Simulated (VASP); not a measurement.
A run of VASP 6.6.1 is set up as follows.

INCAR

```
SYSTEM = LaBi
PREC = Accurate ; ENCUT = 600
EDIFF = 1E-6 ; ISMEAR = 1
SIGMA = 0.1 ; LREAL = .FALSE.
LASPH = .TRUE. ; NELM = 80
ALGO = Normal ; ISIF = 3
LWAVE = .FALSE. ; LCHARG = .FALSE.
GGA = PS ; IBRION = 2
NSW = 90 ; EDIFFG = -0.01
KPAR = 4
```

File KPOINTS:

```
regular mesh
0
G
  10 10 10
  0 0 0
```

File POSCAR:

```
LaBi
1.0
    0.0000000000      3.2825000000      3.2825000000
    3.2825000000      0.0000000000      3.2825000000
    3.2825000000      3.2825000000      0.0000000000
La Bi
1 1
Direct
    0.0000000000      0.0000000000      0.0000000000
    0.5000000000      0.5000000000      0.5000000000
```

Potentials or basis: VASP PAW PBE potentials, release 64 (La, Bi_d).

Command:

```sh
$ cat potpaw_PBE.64/La/POTCAR potpaw_PBE.64/Bi_d/POTCAR > POTCAR
$ mpirun -np 4 vasp_std > vasp.out
```

Predict the space group after relaxing (to 0.05 Å).

Fm-3m (No. 225).

Estimate the relaxed volume.

35.20 Å³/atom.

Step by step:
```csv
step,energy change (eV),largest force (eV/Å),pressure (GPa),volume (Å³)
1,0.0000,0.0000,-0.25,70.74
2,-0.0002,0.0000,0.18,70.17
3,-0.0003,0.0000,0.02,70.39
```

Caveat: the PAW data sets were made with another functional, which shifts forces and pressure a little.

Timing: the PBEsol cell relaxation behind this (2 atoms in its input) took 33 s on 4 MPI ranks of Intel Xeon 6975P-C (Granite Rapids). The host was shared with other jobs.
